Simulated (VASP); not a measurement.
# Lattice of AlFe3 across functionals and dispersion corrections, part 3 of 4

Wanted: equilibrium cells of AlFe3 at many levels, with their cost. LASPH is on for some levels and off for others; the table marks which. The start is a computed cell from the Materials Project.

VASP 6.6.1, plane waves and PAW; the level of theory is named at each step.

Still holding for the runs below: The magnetic state follows from one typed start and may not be the lowest. The k-mesh is coarse for a metal.

So far. Step 3 (Relaxation with PBEsol): It ends at 11.39 Å³/atom, -5.3 % from the start, with -0.05 GPa left. The conventional cell has a = 5.670 Å. The largest moment is 2.36 μB. Step 4 (Relaxation with r2SCAN): It ends at 11.97 Å³/atom, -0.5 % from the start, with 0.04 GPa left. The conventional cell has a = 5.765 Å. The largest moment is 2.55 μB.

**5. Relaxation with r2SCAN + rVV10**

This step: r2SCAN with rVV10, spin-polarised from a ferromagnetic start; plane waves and PAW (Al, Fe) (VASP 6.6.1).

LUSE_VDW switches on a nonlocal correlation term for dispersion.

Input file INCAR:

```
SYSTEM = AlFe3
PREC = Accurate
ENCUT = 520
EDIFF = 1E-06
NELM = 100
ISMEAR = -1
SIGMA = 0.05
LREAL = .FALSE.
ALGO = Normal
METAGGA = R2SCAN
LUSE_VDW = .TRUE.
IVDW_NL = 2
BPARAM = 11.95
CPARAM = 0.0093
LASPH = .TRUE.
NBANDS = 21
ISPIN = 2
MAGMOM = 0 3 3 3
LMAXMIX = 4
LORBIT = 11
LWAVE = .FALSE.
LCHARG = .FALSE.
KPAR = 4
IBRION = 2
NSW = 60
ISIF = 3
EDIFFG = -0.01
```

Input file POSCAR:

```
AlFe3
1.0
    0.0000000000      2.8871421494      2.8871421494
    2.8871421494      0.0000000000      2.8871421494
    2.8871421494      2.8871421494      0.0000000000
Al Fe
1 3
Direct
    0.0000000000      0.0000000000      0.0000000000
    0.5000000000      0.5000000000      0.5000000000
    0.2500000000      0.2500000000      0.2500000000
    0.7500000000      0.7500000000      0.7500000000
```

Input file KPOINTS:

```
Automatic mesh
0
Gamma
6 6 6
0 0 0
```

PAW data sets: Al and Fe (PBE family, release 64).

The run is started by

```console
> mpirun -np 4 vasp_std
```

The log of the run:

```text
[banner, memory and clock lines left out]
running    4 mpi-ranks, on    1 nodes
[...]
|                                                                             |
|               ----> ADVICE to this user running VASP <----                  |
|                                                                             |
|     You have switched on vdW-DFT.                                           |
|     This routine was written and supplied by Jiri Klimes. We recommend      |
|     that you carefully read and cite the following publications:            |
|       J. Klimes, D.R. Bowler, A. Michelides                                 |
|          J. Phys.: Cond Matt. 22 022201 (2010)                              |
|       J. Klimes, D.R. Bowler, A. Michelides                                 |
|          Phys. Rev. B. 83, 195131 (2011)                                    |
|     and references therein.                                                 |
|                                                                             |

[...]
Total rVV10 correction in eV:      0.6153487    35.0709493
Total rVV10 correction in eV:      0.6153487    35.0709493
Total rVV10 correction in eV:      0.6153487    35.0709493
Total rVV10 correction in eV:      0.6153487    35.0709493
DAV:   8    -0.498011368207E+02   -0.32837E-05   -0.35031E-06  1278   0.367E-02    0.114E-02
Total rVV10 correction in eV:      0.6153359    35.0709493
Total rVV10 correction in eV:      0.6153359    35.0709493
Total rVV10 correction in eV:      0.6153359    35.0709493
Total rVV10 correction in eV:      0.6153359    35.0709493
DAV:   9    -0.498011375727E+02   -0.75200E-06   -0.18992E-06   814   0.247E-02
Total rVV10 correction in eV:      0.6153219    35.0709493
Total rVV10 correction in eV:      0.6153219    35.0709493
Total rVV10 correction in eV:      0.6153219    35.0709493
Total rVV10 correction in eV:      0.6153219    35.0709493
Total rVV10 correction in eV:      0.6153304    35.0709493
Total rVV10 correction in eV:      0.6153304    35.0709493
Total rVV10 correction in eV:      0.6153304    35.0709493
Total rVV10 correction in eV:      0.6153304    35.0709493
   3 F= -.49801138E+02 E0= -.49785233E+02  d E =-.358654E-02  mag=     7.0700
[...]
reached required accuracy - stopping structural energy minimisation
```

It took 2 min on 4 MPI ranks of Intel Xeon 6975P-C (Granite Rapids), shared host; peak memory 1.3 GiB.

OUTCAR, selected parts (step 5):

```text
  Total       -0.0004858     -0.0004858     -0.0004858     -0.0000000     -0.0000000      0.0000000
  in kB       -0.0163870     -0.0163870     -0.0163870     -0.0000000     -0.0000000      0.0000000
  external PRESSURE =      -0.0163870 kB  Pullay stress =       0.0000000 kB

 POSITION                                       TOTAL-FORCE (eV/Angst)
 -----------------------------------------------------------------------------------
      0.00000      0.00000      0.00000         0.000000      0.000000     -0.000000
      2.87431      2.87431      2.87431         0.000000      0.000000     -0.000000
      1.43715      1.43715      1.43715         0.000000      0.000000      0.000000
      4.31146      4.31146      4.31146        -0.000000     -0.000000     -0.000000
 -----------------------------------------------------------------------------------
    total drift:                                0.000000     -0.000000      0.000000

  FREE ENERGIE OF THE ION-ELECTRON SYSTEM (eV)
  ---------------------------------------------------
  free  energy   TOTEN  =       -49.8011375727 eV

  energy  without entropy=      -49.7693292669  energy(sigma->0) =      -49.78523342

 magnetization (x)
# of ion       s       p       d       tot
------------------------------------------
    1       -0.016  -0.071   0.000  -0.087
    2       -0.008  -0.074   2.613   2.532
    3        0.009  -0.062   2.523   2.470
    4        0.009  -0.062   2.523   2.470
--------------------------------------------------
tot         -0.006  -0.270   7.660   7.384

[... 2 parts as in an earlier step ...]

[... 2 further parts left out ...]
[key lines of the parts left out:]
E-fermi :   7.0588
```

The steps of the relaxation:

| step | energy less that of the first step (eV) | largest force (eV/Å) | pressure (GPa) | volume (Å³) |
| --- | --- | --- | --- | --- |
| 1 | 0.0000 | 0.0000 | -1.71 | 48.13 |
| 2 | -0.0030 | 0.0000 | 0.83 | 47.24 |
| 3 | -0.0036 | 0.0000 | 0.00 | 47.49 |

| conventional cell, symmetrised | before | after | change |
| --- | --- | --- | --- |
| a (Å) | 5.774 | 5.749 | -0.4 % |
| b (Å) | 5.774 | 5.749 | -0.4 % |
| c (Å) | 5.774 | 5.749 | -0.4 % |
| volume (Å³/atom) | 12.03 | 11.87 | -1.3 % |

Final coordinates:

```cif
data_structure
_symmetry_space_group_name_H-M 'P 1'
_symmetry_Int_Tables_number 1
_cell_length_a 4.0649
_cell_length_b 4.0649
_cell_length_c 4.0649
_cell_angle_alpha 60.000
_cell_angle_beta 60.000
_cell_angle_gamma 60.000
_cell_volume 47.49
loop_
_atom_site_label
_atom_site_type_symbol
_atom_site_fract_x
_atom_site_fract_y
_atom_site_fract_z
_atom_site_occupancy
Al1 Al 0.00000 0.00000 0.00000 1
Fe2 Fe 0.50000 0.50000 0.50000 1
Fe3 Fe 0.25000 0.25000 0.25000 1
Fe4 Fe 0.75000 0.75000 0.75000 1
```

It ends at 11.87 Å³/atom, -1.3 % from the start, with 0.00 GPa left. The conventional cell has a = 5.749 Å. The largest moment is 2.53 μB. Against plain r2SCAN, the dispersion term moves a by -0.3 %.

**6. Relaxation with optB86b-vdW**

This step: optB86b-vdW, spin-polarised from a ferromagnetic start; plane waves and PAW (Al, Fe) (VASP 6.6.1).

optB86b-vdW pairs nonlocal correlation with a less repulsive exchange of B86b form.

INCAR, as its differences from that of step 5:

```diff
@@ -9,7 +9,7 @@
 ALGO = Normal
-METAGGA = R2SCAN
+GGA = MK
+AGGAC = 0
 LUSE_VDW = .TRUE.
-IVDW_NL = 2
-BPARAM = 11.95
-CPARAM = 0.0093
+PARAM1 = 0.1234
+PARAM2 = 1
 LASPH = .TRUE.
```

POSCAR is that of step 5.

KPOINTS is that of step 5.

The run is started by

```console
> mpirun -np 4 vasp_std
```

The log of the run:

```text
[banner, memory and clock lines left out]
running    4 mpi-ranks, on    1 nodes
[...]
[... a notice as in an earlier step ...]

 [... a notice as in an earlier step ...]

 LDA part: xc-table for (Slater+PW92), standard interpolation
 POSCAR, INCAR and KPOINTS ok, starting setup
[...]
entering main loop
       N       E                     dE             d eps       ncg     rms          rms(c)
DAV:   1     0.177893258665E+03    0.17789E+03   -0.11615E+04  1352   0.152E+03
DAV:   2    -0.156065753362E+02   -0.19350E+03   -0.18350E+03  1349   0.312E+02
DAV:   3    -0.244232454721E+02   -0.88167E+01   -0.80072E+01  1510   0.898E+01
DAV:   4    -0.246433568711E+02   -0.22011E+00   -0.21877E+00  1606   0.131E+01
[...]
DAV:  14    -0.210979936577E+02    0.20473E-05   -0.89008E-05  1610   0.114E-01    0.357E-02
DAV:  15    -0.210979947220E+02   -0.10643E-05   -0.83295E-06  1553   0.404E-02    0.206E-02
DAV:  16    -0.210979937551E+02    0.96689E-06   -0.87866E-07   826   0.161E-02
[...]
DAV:  11    -0.211065326172E+02    0.10474E-06   -0.10867E-06   969   0.119E-02
   2 F= -.21106533E+02 E0= -.21088119E+02  d E =-.853886E-02  mag=     5.7296
 trial-energy change:   -0.008539  1 .order   -0.006274   -0.137073    0.124525
 step:   0.5369(harm=  0.5240)  dis= 0.00000  next Energy=   -21.135141 (dE=-0.371E-01)
[...]
N       E                     dE             d eps       ncg     rms          rms(c)
DAV:   1    -0.214465656884E+02   -0.34003E+00   -0.52293E+00  1359   0.362E+01    0.516E+00
DAV:   2    -0.212696976422E+02    0.17687E+00   -0.27317E+00  1546   0.268E+01    0.483E+00
DAV:   3    -0.211658090746E+02    0.10389E+00   -0.49879E-01  1572   0.132E+01    0.251E+00
DAV:   4    -0.211442235153E+02    0.21586E-01   -0.13367E-01  1575   0.944E+00    0.133E+00
[...]
DAV:   8    -0.211360617040E+02   -0.17306E-04   -0.21482E-05  1514   0.499E-02    0.349E-02
DAV:   9    -0.211360729696E+02   -0.11266E-04   -0.63802E-06  1551   0.490E-02    0.120E-02
DAV:  10    -0.211360738396E+02   -0.87007E-06   -0.17182E-06   758   0.221E-02
   3 F= -.21136074E+02 E0= -.21122239E+02  d E =-.380801E-01  mag=     5.9382
[...]
reached required accuracy - stopping structural energy minimisation
```

Elapsed: 2.4 min, on 4 MPI ranks; peak memory 1.6 GiB.

OUTCAR, selected parts (step 6):

```text
  Total        0.0020073      0.0020073      0.0020073      0.0000000      0.0000000      0.0000000
  in kB        0.0694094      0.0694094      0.0694094      0.0000000      0.0000000      0.0000000
  external PRESSURE =       0.0694094 kB  Pullay stress =       0.0000000 kB

 POSITION                                       TOTAL-FORCE (eV/Angst)
 -----------------------------------------------------------------------------------
      0.00000      0.00000      0.00000         0.000000      0.000000      0.000000
      2.85075      2.85075      2.85075         0.000000      0.000000      0.000000
      1.42538      1.42538      1.42538        -0.000000     -0.000000     -0.000000
      4.27613      4.27613      4.27613         0.000000     -0.000000      0.000000
 -----------------------------------------------------------------------------------
    total drift:                                0.000000     -0.000000      0.000000

  FREE ENERGIE OF THE ION-ELECTRON SYSTEM (eV)
  ---------------------------------------------------
  free  energy   TOTEN  =       -21.1360738396 eV

  energy  without entropy=      -21.1084043509  energy(sigma->0) =      -21.12223910

 magnetization (x)
# of ion       s       p       d       tot
------------------------------------------
    1       -0.009  -0.045   0.000  -0.054
    2       -0.010  -0.038   2.406   2.358
    3       -0.009  -0.035   1.892   1.848
    4       -0.009  -0.035   1.892   1.848
--------------------------------------------------
tot         -0.036  -0.154   6.190   6.000

[... 2 parts as in an earlier step ...]

[... 2 further parts left out ...]
[key lines of the parts left out:]
E-fermi :   6.9978
```

It ends at 11.58 Å³/atom, -3.7 % from the start, with 0.01 GPa left. The conventional cell has a = 5.702 Å. The largest moment is 2.36 μB.

**7. Relaxation with BLYP + D3(BJ)**

This step: BLYP with D3(BJ), spin-polarised from a ferromagnetic start; plane waves and PAW (Al, Fe) (VASP 6.6.1).

BLYP comes from molecular chemistry and underbinds dense solids. A dispersion term adds the long-range attraction that semilocal functionals lack. D3 with Becke-Johnson damping keeps a finite attraction at short range.

INCAR, as its differences from that of step 6:

```diff
@@ -9,8 +9,12 @@
 ALGO = Normal
-GGA = MK
-AGGAC = 0
-LUSE_VDW = .TRUE.
-PARAM1 = 0.1234
-PARAM2 = 1
-LASPH = .TRUE.
+GGA = B5
+ALDAX = 1
+AGGAX = 1
+AGGAC = 1
+ALDAC = 0
+IVDW = 12
+VDW_S6 = 1
+VDW_S8 = 2.6996
+VDW_A1 = 0.4298
+VDW_A2 = 4.2359
 NBANDS = 21
```

POSCAR is that of step 6.

KPOINTS is that of step 6.

The run is started by

```console
> mpirun -np 4 vasp_std
```

The log of the run:

```text
[banner, memory and clock lines left out]
running    4 mpi-ranks, on    1 nodes
[...]
[... a notice as in an earlier step ...]

 LDA part: xc-table for (Slater(with rela. corr.)+VWN5), standard interpolation
 POSCAR, INCAR and KPOINTS ok, starting setup
[...]
entering main loop
       N       E                     dE             d eps       ncg     rms          rms(c)
DAV:   1     0.174262064854E+03    0.17426E+03   -0.11632E+04  1352   0.152E+03
DAV:   2    -0.190948913874E+02   -0.19336E+03   -0.18331E+03  1349   0.312E+02
DAV:   3    -0.278694457143E+02   -0.87746E+01   -0.79839E+01  1495   0.899E+01
DAV:   4    -0.280885241528E+02   -0.21908E+00   -0.21741E+00  1626   0.129E+01
[...]
DAV:  14    -0.250201615188E+02   -0.51598E-05   -0.10806E-04  1836   0.124E-01    0.359E-02
DAV:  15    -0.250201631968E+02   -0.16780E-05   -0.99292E-06  1570   0.560E-02    0.224E-02
DAV:  16    -0.250201623745E+02    0.82230E-06   -0.12592E-06   890   0.228E-02
[...]
DAV:  12    -0.246992933543E+02   -0.25287E-06   -0.24295E-06  1125   0.198E-02
   2 F= -.28402334E+02 E0= -.28381239E+02  d E =-.188908E-01  mag=     5.4227
 trial-energy change:   -0.018891  1 .order   -0.022026   -0.223608    0.179557
 step:   0.5431(harm=  0.5546)  dis= 0.00000  next Energy=   -28.443657 (dE=-0.602E-01)
[...]
N       E                     dE             d eps       ncg     rms          rms(c)
DAV:   1    -0.254023700417E+02   -0.70308E+00   -0.84395E+00  1359   0.463E+01    0.669E+00
DAV:   2    -0.251262172297E+02    0.27615E+00   -0.44797E+00  1571   0.347E+01    0.618E+00
DAV:   3    -0.249210423770E+02    0.20517E+00   -0.73884E-01  1554   0.143E+01    0.190E+00
DAV:   4    -0.249263260426E+02   -0.52837E-02   -0.11902E-01  1636   0.912E+00    0.221E+00
[...]
DAV:   9    -0.249035073754E+02   -0.18212E-04   -0.17343E-05  1411   0.510E-02    0.134E-02
DAV:  10    -0.249035108264E+02   -0.34511E-05   -0.40810E-06  1385   0.423E-02    0.954E-03
DAV:  11    -0.249035113389E+02   -0.51250E-06   -0.66260E-07   687   0.181E-02
   3 F= -.28446189E+02 E0= -.28431039E+02  d E =-.627457E-01  mag=     5.8844
[...]
reached required accuracy - stopping structural energy minimisation
```

The job ended after 40 s (4 MPI ranks; peak memory 0.84 GiB).

OUTCAR, selected parts (step 7):

```text
 Edisp (eV)   -3.70304

 Edisp (eV)   -3.54268

  Total      -0.00364    -0.00364    -0.00364    -0.00000    -0.00000    -0.00000
  in kB      -0.12742    -0.12742    -0.12742    -0.00000    -0.00000    -0.00000
  external pressure =       -0.13 kB  Pullay stress =        0.00 kB

 POSITION                                       TOTAL-FORCE (eV/Angst)
 -----------------------------------------------------------------------------------
      0.00000      0.00000      0.00000         0.000000     -0.000000      0.000000
      2.84013      2.84013      2.84013         0.000000     -0.000000      0.000000
      1.42007      1.42007      1.42007         0.000000      0.000000      0.000000
      4.26020      4.26020      4.26020        -0.000000     -0.000000     -0.000000
 -----------------------------------------------------------------------------------
    total drift:                                0.000000      0.000000      0.000000

  FREE ENERGIE OF THE ION-ELECTRON SYSTEM (eV)
  ---------------------------------------------------
  free  energy   TOTEN  =       -28.4461888976 eV

  energy  without entropy=      -28.4158890537  energy(sigma->0) =      -28.43103898

 magnetization (x)
# of ion       s       p       d       tot
------------------------------------------
    1       -0.009  -0.046   0.000  -0.054
    2       -0.010  -0.039   2.392   2.342
    3       -0.009  -0.036   1.877   1.832
    4       -0.009  -0.036   1.877   1.832
--------------------------------------------------
tot         -0.036  -0.156   6.145   5.953

[... 2 parts as in an earlier step ...]

[... 2 further parts left out ...]
[key lines of the parts left out:]
E-fermi :   7.6863
```

Dispersion corrections of this kind ignore metallic screening and tend to overbind metals.

It ends at 11.45 Å³/atom, -4.8 % from the start, with -0.01 GPa left. The conventional cell has a = 5.680 Å. The largest moment is 2.34 μB.

**8. Relaxation with rev-vdW-DF2**

This step: rev-vdW-DF2, spin-polarised from a ferromagnetic start; plane waves and PAW (Al, Fe) (VASP 6.6.1).

rev-vdW-DF2 revises the exchange of vdW-DF2 for solids.

INCAR, as its differences from that of step 7:

```diff
@@ -9,12 +9,9 @@
 ALGO = Normal
-GGA = B5
-ALDAX = 1
-AGGAX = 1
-AGGAC = 1
-ALDAC = 0
-IVDW = 12
-VDW_S6 = 1
-VDW_S8 = 2.6996
-VDW_A1 = 0.4298
-VDW_A2 = 4.2359
+GGA = MK
+AGGAC = 0
+LUSE_VDW = .TRUE.
+PARAM1 = 0.1234
+PARAM2 = 0.711357
+ZAB_VDW = -1.8867
+LASPH = .TRUE.
 NBANDS = 21
```

POSCAR is that of step 7.

KPOINTS is that of step 7.

The run is started by

```console
> mpirun -np 4 vasp_std
```

The log of the run:

```text
[... set-up lines as in an earlier step ...]
 entering main loop
       N       E                     dE             d eps       ncg     rms          rms(c)
DAV:   1     0.177036613804E+03    0.17704E+03   -0.11615E+04  1352   0.152E+03
DAV:   2    -0.163997652070E+02   -0.19344E+03   -0.18343E+03  1349   0.312E+02
DAV:   3    -0.252145540066E+02   -0.88148E+01   -0.80048E+01  1510   0.898E+01
DAV:   4    -0.254341513737E+02   -0.21960E+00   -0.21826E+00  1593   0.131E+01
[...]
DAV:  13    -0.218899329136E+02    0.80608E-04   -0.48309E-04  2077   0.354E-01    0.571E-02
DAV:  14    -0.218899286708E+02    0.42429E-05   -0.97355E-05  1765   0.117E-01    0.367E-02
DAV:  15    -0.218899286322E+02    0.38595E-07   -0.92367E-06  1526   0.507E-02
   1 F= -.21889929E+02 E0= -.21876242E+02  d E =-.218899E+02  mag=     6.0415
[...]
N       E                     dE             d eps       ncg     rms          rms(c)
DAV:   1    -0.232594451908E+02   -0.13695E+01   -0.22860E+01  1369   0.732E+01    0.113E+01
[...]
DAV:  11    -0.218986091789E+02    0.53714E-06   -0.41468E-07   752   0.799E-03
   2 F= -.21898609E+02 E0= -.21879534E+02  d E =-.868055E-02  mag=     5.6929
 trial-energy change:   -0.008681  1 .order   -0.007640   -0.133619    0.118338
 step:   0.5365(harm=  0.5303)  dis= 0.00000  next Energy=   -21.925931 (dE=-0.360E-01)
[...]
N       E                     dE             d eps       ncg     rms          rms(c)
DAV:   1    -0.222313122731E+02   -0.33270E+00   -0.51125E+00  1359   0.358E+01    0.513E+00
DAV:   2    -0.220580644733E+02    0.17325E+00   -0.26891E+00  1546   0.266E+01    0.478E+00
DAV:   3    -0.219492809039E+02    0.10878E+00   -0.47220E-01  1577   0.123E+01    0.217E+00
DAV:   4    -0.219362268913E+02    0.13054E-01   -0.11307E-01  1548   0.871E+00    0.142E+00
[...]
DAV:   9    -0.219268463271E+02   -0.92341E-05   -0.57098E-06  1403   0.283E-02    0.148E-02
DAV:  10    -0.219268474577E+02   -0.11306E-05   -0.23204E-06   965   0.381E-02    0.586E-03
DAV:  11    -0.219268473764E+02    0.81330E-07   -0.41197E-07   687   0.123E-02
   3 F= -.21926847E+02 E0= -.21912628E+02  d E =-.369187E-01  mag=     5.9261
[...]
reached required accuracy - stopping structural energy minimisation
```

The job ended after 1.7 min (4 MPI ranks; peak memory 1.5 GiB; 6.8 min of CPU time).

From OUTCAR (step 8):

```text
  Total       -0.0018144     -0.0018144     -0.0018144      0.0000000     -0.0000000      0.0000000
  in kB       -0.0627068     -0.0627068     -0.0627068      0.0000000     -0.0000000      0.0000000
  external PRESSURE =      -0.0627068 kB  Pullay stress =       0.0000000 kB

 POSITION                                       TOTAL-FORCE (eV/Angst)
 -----------------------------------------------------------------------------------
      0.00000      0.00000     -0.00000        -0.000000      0.000000     -0.000000
      2.85124      2.85124      2.85124        -0.000000      0.000000     -0.000000
      1.42562      1.42562      1.42562         0.000000      0.000000      0.000000
      4.27686      4.27686      4.27686        -0.000000     -0.000000     -0.000000
 -----------------------------------------------------------------------------------
    total drift:                                0.000000     -0.000000      0.000000

  FREE ENERGIE OF THE ION-ELECTRON SYSTEM (eV)
  ---------------------------------------------------
  free  energy   TOTEN  =       -21.9268473764 eV

  energy  without entropy=      -21.8984093146  energy(sigma->0) =      -21.91262835

 magnetization (x)
# of ion       s       p       d       tot
------------------------------------------
    1       -0.009  -0.044   0.000  -0.053
    2       -0.009  -0.038   2.401   2.354
    3       -0.009  -0.035   1.885   1.842
    4       -0.009  -0.035   1.885   1.842
--------------------------------------------------
tot         -0.036  -0.151   6.172   5.985

[... 2 parts as in an earlier step ...]

[... 2 further parts left out ...]
[key lines of the parts left out:]
E-fermi :   6.9739
```

It ends at 11.59 Å³/atom, -3.7 % from the start, with -0.01 GPa left. The conventional cell has a = 5.702 Å. The largest moment is 2.35 μB.

(Continued in part 4 of 4.)

[Lines on the potential files, build, host, timing and source positions are cut from VASP's logs without a mark.]

[Logs are printed without paths, hosts, clocks, repeated set-up lines and the standing remarks that a program may print on its own settings, such as how far it seeks lower states.]

[Hosts, paths, dates, database ids (printed as entryN), source tags and the programs' standing remarks are cut or masked in the printed files.]

[A measured line is paired with the nearest computed mode of its activity, which favours agreement.]

[In band tables of VASP the shares of atoms and orbitals are scaled to a sum of 1 inside the atoms' spheres.]
